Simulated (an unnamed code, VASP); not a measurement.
# Cross-check of HO (H2O2) between VASP and the unnamed code

One calculation is typed for both programs; each brings its own data sets and cutoff. How far apart do they land?

Calculated with the unnamed code; plane waves, with VASP 6.6.1 beside it; single point at r2SCAN with rVV10.

## (1) Set-up

The cell holds 4 atoms: 2 O and 2 H. Its edges and angles: a = 13.000 Å, b = 12.500 Å, c = 14.000 Å, α = 90.0°, β = 90.0°, γ = 90.0°. Vacuum lies along a, b and c.

## (2) the unnamed code: single point, r2SCAN with rVV10

The unnamed code runs on its default PAW (the set named soft_2) files.

With cell and atoms fixed, the geometry can't cause a difference; cores, projectors, grids and the points listed under the comparison can.

Contents of input.yaml:

```yaml
crystal:
  lattice:
    - [13.0, 0.0, 0.0]
    - [0.0, 12.5, 0.0]
    - [0.0, 0.0, 14.0]
  atoms:
    - { symbol: O, position: [0.4511430511, 0.5357722451, 0.5317342611] }
    - { symbol: O, position: [0.4857487882, 0.5028421293, 0.4363231177] }
    - { symbol: H, position: [0.4375465035, 0.4654721711, 0.5599796466] }
    - { symbol: H, position: [0.5575770272, 0.5263471344, 0.4391486946] }
hamiltonian:
  xc: r2scan
  pseudopotentials: { kind: paw }
  dispersion: rvv10
kpoints:
  mp_grid: { grid: [1, 1, 1] }
scf:
  occupations: { method: gaussian, width: 0.01 }
  n_extra_bands: 5
output:
  forces: true
  eigenvalues: true
```

Started as:

```bash
$ dft run input.yaml --threads 4 --pin off --max-ram 9216MiB --backend cpu --events-out ev --progress --plain --runs-dir out
```

Numbers of over 12 decimals in the logs are rounded to 6 here.

Output:

```text
scf.n_extra_bands = 5 over 7 filled bands (N_el = 14.0): the run solves 12 bands
Engine: dft, x86_64-unknown-linux-gnu
Pseudopotentials: kind: paw
Pseudopotential: O, paw, valence charge 6, recommended cutoff 500 eV (meta_gga), O.paw
Pseudopotential: H, paw, valence charge 1, recommended cutoff 500 eV (meta_gga), H.paw
Functional definition: r2SCAN+rVV10
  parameter k0 = 0.174
  parameter k1 = 0.065
  parameter a1 = 4.9479
  exchange = r2scan_x(k0 = k0, k1 = k1, a1 = a1)
  correlation = r2scan_c + rvv10(11.95, 0.0093)
Crystal: 4 atoms, lattice volume = 2275.000 Å³
Basis set: ecut = 500 eV, 57785 PW (Γ), exchange–correlation on 432×432×480 points (64 copies of the dense FFT grid, shifted against one another)
Bands: 12, of which v1, the nominal top of the filled ones, is band 7 counted from 1 (6 counted from 0)
Symmetry: 1 space group operations
Space group: P1 (ITA 1), of the structure as read, at distance tolerance 1.3e-4 Å
k-points: 1
Non-local potential: O, projectors of the file, l = 0: 2, l = 1: 2, l = 2: 1
Non-local potential: H, projectors of the file, l = 0: 2, l = 1: 1
PAW form: soft (Blöchl's): semilocal exchange-correlation on the pseudo side does not see the compensation charge
rVV10 density: all electrons in the spheres
PAW frozen core: O, regenerated for the run's functional (the file was generated under x = pbe(κ = 0.804, μ = 0.219515), c = pbe(β = 0.066725))
PAW one-centre angular grid: O, 302 points (default); XC on 160 Gauss nodes
PAW one-centre angular grid: H, 302 points (default); XC on 160 Gauss nodes
Initial density: superposition of atomic densities (neutral atoms: chi_scale 0, normalization atom), corrected by the library's trained network
Initial wavefunctions: pseudopotential atomic-orbital guess
Functional: x = r2scan, c = r2scan + rvv10(b = 11.95, C = 0.0093); τ floored in thin density (d = 2e-4 eV/Å³)
SCF iter   1: F=—  HF=-1164.482234 eV  |F-HF|=—  |Δ(HF+E_count)|=         —  Δρ=1.95e-3  dr2=8.44e-2  dr2_τ=2.33e-1  ethr=1.77e-3  ⟨swp⟩=13.0  Hψ=116  notcnv=0
preconditioner: auto → Resta (q_TF=auto, 1.168 Å⁻¹)  ε∞=1.1  [insulator: Δε(μ)=5.709 eV  Ē_g=10.565 eV  σ=0.010 eV  W_gap=1.00  n_scr=64 (ndim 8)  ℏωp=2.5 eV  f_vac=0.935  D(μ)=0.00/eV (n_scr^D=0)  ε∞_Penn≈1.1  vacuum switching on, ρ_ref=8.1e-3 e/Å³]
SCF iter   2: F=—  HF=-1164.407409 eV  |F-HF|=—  |Δ(HF+E_count)|=   7.48e-2  Δρ=1.14e-3  dr2=1.17e-2  dr2_τ=2.09e-3  ethr=6.03e-4  ⟨swp⟩=4.0  Hψ=35  notcnv=0  defer=1
SCF iter   3: F=—  HF=-1164.408867 eV  |F-HF|=—  |Δ(HF+E_count)|=   1.46e-3  Δρ=4.26e-4  dr2=1.97e-3  dr2_τ=1.78e-4  ethr=8.32e-5  ⟨swp⟩=3.0  Hψ=28  notcnv=0  defer=1
SCF iter   4: F=—  HF=-1164.409652 eV  |F-HF|=—  |Δ(HF+E_count)|=   7.86e-4  Δρ=1.70e-4  dr2=3.73e-4  dr2_τ=1.99e-5  ethr=1.40e-5  ⟨swp⟩=6.0  Hψ=29  notcnv=0  defer=1
SCF iter   5: F=—  HF=-1164.410612 eV  |F-HF|=—  |Δ(HF+E_count)|=   9.60e-4  Δρ=3.55e-5  dr2=2.23e-5  dr2_τ=1.19e-6  ethr=2.66e-6  ⟨swp⟩=5.0  Hψ=27  notcnv=0  defer=1
SCF iter   6: F=—  HF=-1164.410776 eV  |F-HF|=—  |Δ(HF+E_count)|=   1.64e-4  Δρ=1.05e-5  dr2=2.31e-6  dr2_τ=2.66e-7  ethr=1.59e-7  ⟨swp⟩=3.0  Hψ=25  notcnv=0  defer=1
SCF iter   7: F=-1164.410787 eV  HF=-1164.410786 eV  |F-HF|=2.31e-7  |Δ(HF+E_count)|=   1.01e-5  Δρ=2.22e-6  dr2=7.34e-8  dr2_τ=1.01e-8  ethr=7.14e-10  ⟨swp⟩=21.0  Hψ=107  notcnv=0
SCF 1 converged in 7 iterations: F = -1164.410787 eV  dr2 = 7.34e-8
  greatest PAW one-centre occupation: 0.878 electrons in one spin orbital (limit 2), on the O atom at site 1 (counted from 0), in its partial waves of l = 0
SCF converged after 7 iterations
Free energy (F): -1164.410787 eV
Harris-Foulkes:  -1164.410786 eV  (|F-HF|=2.31e-7)
Internal energy: -1164.410787 eV  (E = F + TS)
E sigma→0 (E₀):  -1164.410787 eV
Fermi energy:    -3.871658 eV
--- Per-component energies (eV) ---
  E_band       = -207.593978
  E_kinetic    = 374.659344
  E_local      = -2573.305256  (includes V_loc(G=0)·N_el)
  E_nonlocal   = 98.880127
  E_hartree    = 1091.611831
  E_xc         = -160.549326
  E_vxc        = -234.060786  (∫ρ·V_xc dr)
  E_paw        = -320.108503  (= ΣΔE_a)
  E_vpaw       = -74.035831  (= ΣTr[D̂ρ^β])
  E_aug_tail   = 0.000941  (compensation charges beyond the density's cutoff)
  E_vtau       = 17.042047  (kinetic-family band-sum trace: ∫τ·v_τ [+ j·A + Jᵃ·Aᵃ] dr)
  E_ewald      = 324.463937
  E_core_change = -0.063882  (= ΣΔE_core)
  E_smearing   = -0.000000  (= −TS)
  E_closure    = 0.000000  (closes the sum)
  Σ components = -1164.410787   (vs F -1164.410787, Δ=0.00e0)
--- Forces (eV/Å), atoms counted from 1 ---
  atom   1  O      0.04106723    -0.68277176    -0.17164976
  atom   2  O      0.44547522     0.30613175     0.45069768
  atom   3  H      0.13148234     0.56698049    -0.28269160
  atom   4  H     -0.61812006    -0.19033186     0.00346519
  max |Σ_I F_I| component: 1.78e-4 eV/Å
--- Band table (eV) ---
  k-point 0: bands = [... 3 lower, -12.3955, -10.5651, -7.8241, -6.7261, -1.0172, -0.1960, 0.4686, 0.7498, ... 1 higher]
```

It took 64 s on 4 threads of Intel Xeon Platinum 8488C (Sapphire Rapids), shared host; peak memory 7 GiB.

## (3) VASP: single point, r2SCAN with rVV10

The same cell, functional, mesh and smearing now go to VASP, with its own data sets and cutoff.

Lines of VASP's logs that name or quote its potential files are left out.

Contents of INCAR:

```
SYSTEM = HO
PREC = Normal
ENCUT = 400
EDIFF = 1E-05
NELM = 120
ISMEAR = 0
SIGMA = 0.01
LREAL = Auto
ALGO = Normal
METAGGA = R2SCAN
LUSE_VDW = .TRUE.
IVDW_NL = 2
BPARAM = 11.95
CPARAM = 0.0093
LASPH = .TRUE.
NBANDS = 13
LORBIT = 11
LWAVE = .FALSE.
LCHARG = .FALSE.
NCORE = 4
ISYM = 0
```

Contents of POSCAR:

```
HO
1.0
   13.0000000000      0.0000000000      0.0000000000
    0.0000000000     12.5000000000      0.0000000000
    0.0000000000      0.0000000000     14.0000000000
O H
2 2
Direct
    0.4511430511      0.5357722451      0.5317342611
    0.4857487882      0.5028421293      0.4363231177
    0.4375465035      0.4654721711      0.5599796466
    0.5575770272      0.5263471344      0.4391486946
```

Contents of KPOINTS:

```
Automatic mesh
0
Gamma
1 1 1
0 0 0
```

PAW data sets: O and H (PBE family, release 64).

Started as:

```bash
$ mpirun -np 4 vasp_gam
```

Output:

```text
[banner, memory and clock lines left out]
running    4 mpi-ranks, on    1 nodes
 distrk:  each k-point on    4 cores,    1 groups
 distr:  one band on    4 cores,    1 groups

 POSCAR found type information on POSCAR O H
 POSCAR found :  2 types and       4 ions
|                                                                             |
|               ----> ADVICE to this user running VASP <----                  |
|                                                                             |
|     You have switched on vdW-DFT.                                           |
|     This routine was written and supplied by Jiri Klimes. We recommend      |
|     that you carefully read and cite the following publications:            |
|       J. Klimes, D.R. Bowler, A. Michelides                                 |
|          J. Phys.: Cond Matt. 22 022201 (2010)                              |
|       J. Klimes, D.R. Bowler, A. Michelides                                 |
|          Phys. Rev. B. 83, 195131 (2011)                                    |
|     and references therein.                                                 |
|                                                                             |

|                                                                             |
|               ----> ADVICE to this user running VASP <----                  |
|                                                                             |
|     You have a (more or less) 'small supercell' and for smaller cells       |
|     it is recommended to use the reciprocal-space projection scheme!        |
|     The real-space optimization is not efficient for small cells and it     |
|     is also less accurate ...                                               |
|     Therefore, set LREAL=.FALSE. in the INCAR file.                         |
|                                                                             |

|                                                                             |
|               ----> ADVICE to this user running VASP <----                  |
|                                                                             |
|     You enforced a specific xc type in the INCAR file but a different       |
|     [... a line on the potential file left out ...]
|     I HOPE YOU KNOW WHAT YOU ARE DOING!                                     |
|                                                                             |

 LDA part: xc-table for (None), standard interpolation
 POSCAR, INCAR and KPOINTS ok, starting setup
 FFT: planning ... GRIDC
 FFT: planning ... GRID_SOFT
 FFT: planning ... GRID
 WAVECAR not read
 entering main loop
       N       E                     dE             d eps       ncg     rms          rms(c)
Total rVV10 correction in eV:      0.5866760    14.0054328
DAV:   1     0.160379279054E+03    0.16038E+03   -0.29220E+03    34   0.478E+02
DAV:   2     0.362789162291E+02   -0.12410E+03   -0.11753E+03    44   0.111E+02
DAV:   3    -0.220529788835E+02   -0.58332E+02   -0.58057E+02    44   0.104E+02
DAV:   4    -0.261291345742E+02   -0.40762E+01   -0.40739E+01    39   0.296E+01
DAV:   5    -0.261375227371E+02   -0.83882E-02   -0.83877E-02    34   0.131E+00    0.849E+00
Total rVV10 correction in eV:      0.5911846    14.0440687
DAV:   6    -0.197295009136E+02    0.64080E+01   -0.10802E+00    39   0.730E+00    0.460E+00
Total rVV10 correction in eV:      0.5929324    14.0323239
DAV:   7    -0.195483251424E+02    0.18118E+00   -0.12945E+00    47   0.786E+00    0.175E+00
Total rVV10 correction in eV:      0.5931047    14.0367411
DAV:   8    -0.196072618500E+02   -0.58937E-01   -0.56618E-01    44   0.562E+00    0.126E+00
Total rVV10 correction in eV:      0.5935783    14.0359859
DAV:   9    -0.195618490695E+02    0.45413E-01   -0.20553E-01    44   0.295E+00    0.176E-01
Total rVV10 correction in eV:      0.5936222    14.0347399
DAV:  10    -0.195721097358E+02   -0.10261E-01   -0.10236E-02    47   0.718E-01    0.909E-02
Total rVV10 correction in eV:      0.5935375    14.0315530
DAV:  11    -0.195774600668E+02   -0.53503E-02   -0.26671E-03    47   0.468E-01    0.809E-02
Total rVV10 correction in eV:      0.5934176    14.0264877
DAV:  12    -0.195814635696E+02   -0.40035E-02   -0.34489E-03    39   0.454E-01    0.288E-02
Total rVV10 correction in eV:      0.5932160    14.0210842
DAV:  13    -0.195843543995E+02   -0.28908E-02   -0.11711E-03    42   0.323E-01    0.354E-02
Total rVV10 correction in eV:      0.5930709    14.0168326
DAV:  14    -0.195860413250E+02   -0.16869E-02   -0.80105E-04    34   0.236E-01    0.217E-02
Total rVV10 correction in eV:      0.5929595    14.0133574
DAV:  15    -0.195868654742E+02   -0.82415E-03   -0.24926E-04    44   0.140E-01    0.609E-03
Total rVV10 correction in eV:      0.5929176    14.0117772
DAV:  16    -0.195872974499E+02   -0.43198E-03   -0.42556E-05    52   0.589E-02    0.293E-03
Total rVV10 correction in eV:      0.5928849    14.0106832
DAV:  17    -0.195874203908E+02   -0.12294E-03   -0.72063E-06    52   0.289E-02    0.134E-03
Total rVV10 correction in eV:      0.5928635    14.0099364
DAV:  18    -0.195874885921E+02   -0.68201E-04   -0.55425E-06    34   0.255E-02    0.138E-03
Total rVV10 correction in eV:      0.5928485    14.0094449
DAV:  19    -0.195875614895E+02   -0.72897E-04   -0.40881E-06    44   0.248E-02    0.759E-04
Total rVV10 correction in eV:      0.5928439    14.0092809
DAV:  20    -0.195875990135E+02   -0.37524E-04   -0.27082E-06    42   0.198E-02    0.501E-04
Total rVV10 correction in eV:      0.5928400    14.0091627
DAV:  21    -0.195875983932E+02    0.62029E-06   -0.19155E-06    36   0.171E-02
Total rVV10 correction in eV:      0.5928349    14.0090112
Total rVV10 correction in eV:      0.5928377    14.0090873
   1 F= -.19587598E+02 E0= -.19587598E+02  d E =-.109964E-36
```

Hardware: 4 MPI ranks of AMD EPYC 7R43 (Zen 3), shared host.

Parts of OUTCAR (step 3):

```text
ion  position               nearest neighbor table
   1  0.451  0.536  0.532-   3 0.98   2 1.47
   2  0.486  0.503  0.436-   4 0.98   1 1.47
   3  0.438  0.465  0.560-   1 0.98
   4  0.558  0.526  0.439-   2 0.98

 Found      1 irreducible k-points:

   k-points           NKPTS =      1   k-points in BZ     NKDIM =      1   number of bands    NBANDS=     13

   dimension x,y,z NGX =    64 NGY =   64 NGZ =   70
   dimension x,y,z NGXF=   128 NGYF=  128 NGZF=  140

   ENCUT  =  400.0 eV  29.40 Ry    5.42 a.u.  21.20 20.38 22.83*2*pi/ulx,y,z

   NELECT =      14.0000    total number of electrons

 k-points in reciprocal lattice and weights: Automatic mesh
   0.00000000  0.00000000  0.00000000       1.000

 average (electrostatic) potential at core
       1 -85.3320       2 -85.3317       3 -47.2143       4 -47.2145

 E-fermi :  -6.6608

 k-point     1 :       0.0000    0.0000    0.0000
  band No.  band energies     occupation
    ...
      3     -13.5720      2.00000
      4     -12.3976      2.00000
      5     -10.5769      2.00000
      6      -7.8449      2.00000
      7      -6.7502      2.00000
      8      -1.1017      0.00000
      9      -0.2663      0.00000
     10       0.3896      0.00000
     11       0.6930      0.00000
     12       0.8494      0.00000
    ...

  Total       -1.8373571     -1.8759579     -1.5517437     -0.1237288      0.1336055     -0.0610897
  in kB       -1.2939657     -1.3211504     -1.0928214     -0.0871365      0.0940922     -0.0430226
  external PRESSURE =      -1.2359791 kB  Pullay stress =       0.0000000 kB

  energy-cutoff  :      400.00
  volume of cell :     2275.00
      direct lattice vectors                 reciprocal lattice vectors
    13.000000000  0.000000000  0.000000000     0.076923077  0.000000000  0.000000000
     0.000000000 12.500000000  0.000000000     0.000000000  0.080000000  0.000000000
     0.000000000  0.000000000 14.000000000     0.000000000  0.000000000  0.071428571

 POSITION                                       TOTAL-FORCE (eV/Angst)
 -----------------------------------------------------------------------------------
      5.86486      6.69715      7.44428         0.013792     -0.441388     -0.048236
      6.31473      6.28553      6.10852         0.316845      0.175086      0.225981
      5.68810      5.81840      7.83972         0.070827      0.383633     -0.163373
      7.24850      6.57934      6.14808        -0.401464     -0.117331     -0.014372
 -----------------------------------------------------------------------------------
    total drift:                                0.013522     -0.041246     -0.014499

  FREE ENERGIE OF THE ION-ELECTRON SYSTEM (eV)
  ---------------------------------------------------
  free  energy   TOTEN  =       -19.5875983932 eV

  energy  without entropy=      -19.5875983932  energy(sigma->0) =      -19.58759839

 total charge
# of ion       s       p       d       tot
------------------------------------------
    1        1.615   3.429   0.000   5.044
    2        1.615   3.429   0.000   5.044
    3        0.625   0.113   0.000   0.737
    4        0.624   0.113   0.000   0.737
--------------------------------------------------
tot          4.479   7.084   0.000  11.563
```

The run ends at a pressure of -0.12 GPa, with forces up to 0.44 eV/Å.

## (4) Differences

Known differences besides the potentials themselves: VASP keeps PBE cores, the unnamed code makes them for the functional; the cutoff is 500 eV in the unnamed code and 400 eV in VASP (PREC = Normal, projectors in real space). Total energies have different zeros and are not compared.

The two programs side by side:

```csv
quantity,unnamed code,VASP,difference
gap on the k mesh (eV),5.709,5.649,+0.060
```

Forces (eV/Å; atoms numbered as in POSCAR):

| atom | unnamed code x, y, z | VASP x, y, z |
| --- | --- | --- |
| O1 | 0.041, -0.683, -0.172 | 0.014, -0.441, -0.048 |
| O2 | 0.445, 0.306, 0.451 | 0.317, 0.175, 0.226 |
| H3 | 0.131, 0.567, -0.283 | 0.071, 0.384, -0.163 |
| H4 | -0.618, -0.190, 0.003 | -0.401, -0.117, -0.014 |

The forces differ by 148 meV/Å r.m.s., which is 59.8 % of the r.m.s. force of 0.25 eV/Å (both taken over all components).

## (5) What the set-up changes

Further runs change the set-up of one program: the unnamed code's method, potentials or start, or VASP's data sets, cutoff or form of LDA. The table gives the unnamed code less VASP for each quantity, since a change that brings one quantity closer may part another.

```
                 run  r.m.s. force difference (meV/Å)  gap on the k mesh (eV)
            as above                              148                   0.060
cores kept as stored                              151                   0.060
```

The further unnamed-code run took 69 s on 4 threads of Intel Xeon Platinum 8488C (Sapphire Rapids), shared host.

## (6) What came out

| Quantity | Value |
| --- | --- |
| r.m.s. force difference (single point, r2SCAN with rVV10) | 60 % of the r.m.s. force |
| difference in gap on the k mesh (single point, r2SCAN with rVV10) | 0.060 eV |

In words: The r.m.s. force difference is 60 % of the r.m.s. force (single point, r2SCAN with rVV10), beyond the 3 % picked in this series as the mark of a large difference. For single point, r2SCAN with rVV10, no further run moves any of the tabulated differences by more than a quarter of its size. 2 further runs of this series are not shown here. Such differences can come from data sets, numerical settings and the points named under the comparisons, not from the functional's error against experiment.

[Lines on the potential files, build, host, timing and source positions are cut from VASP's logs without a mark.]

[Logs are printed without paths, hosts, clocks, repeated set-up lines and the standing remarks that a program may print on its own settings, such as how far it seeks lower states.]

[Hosts, paths, dates, database ids (printed as entryN), source tags and the programs' standing remarks are cut or masked in the printed files.]
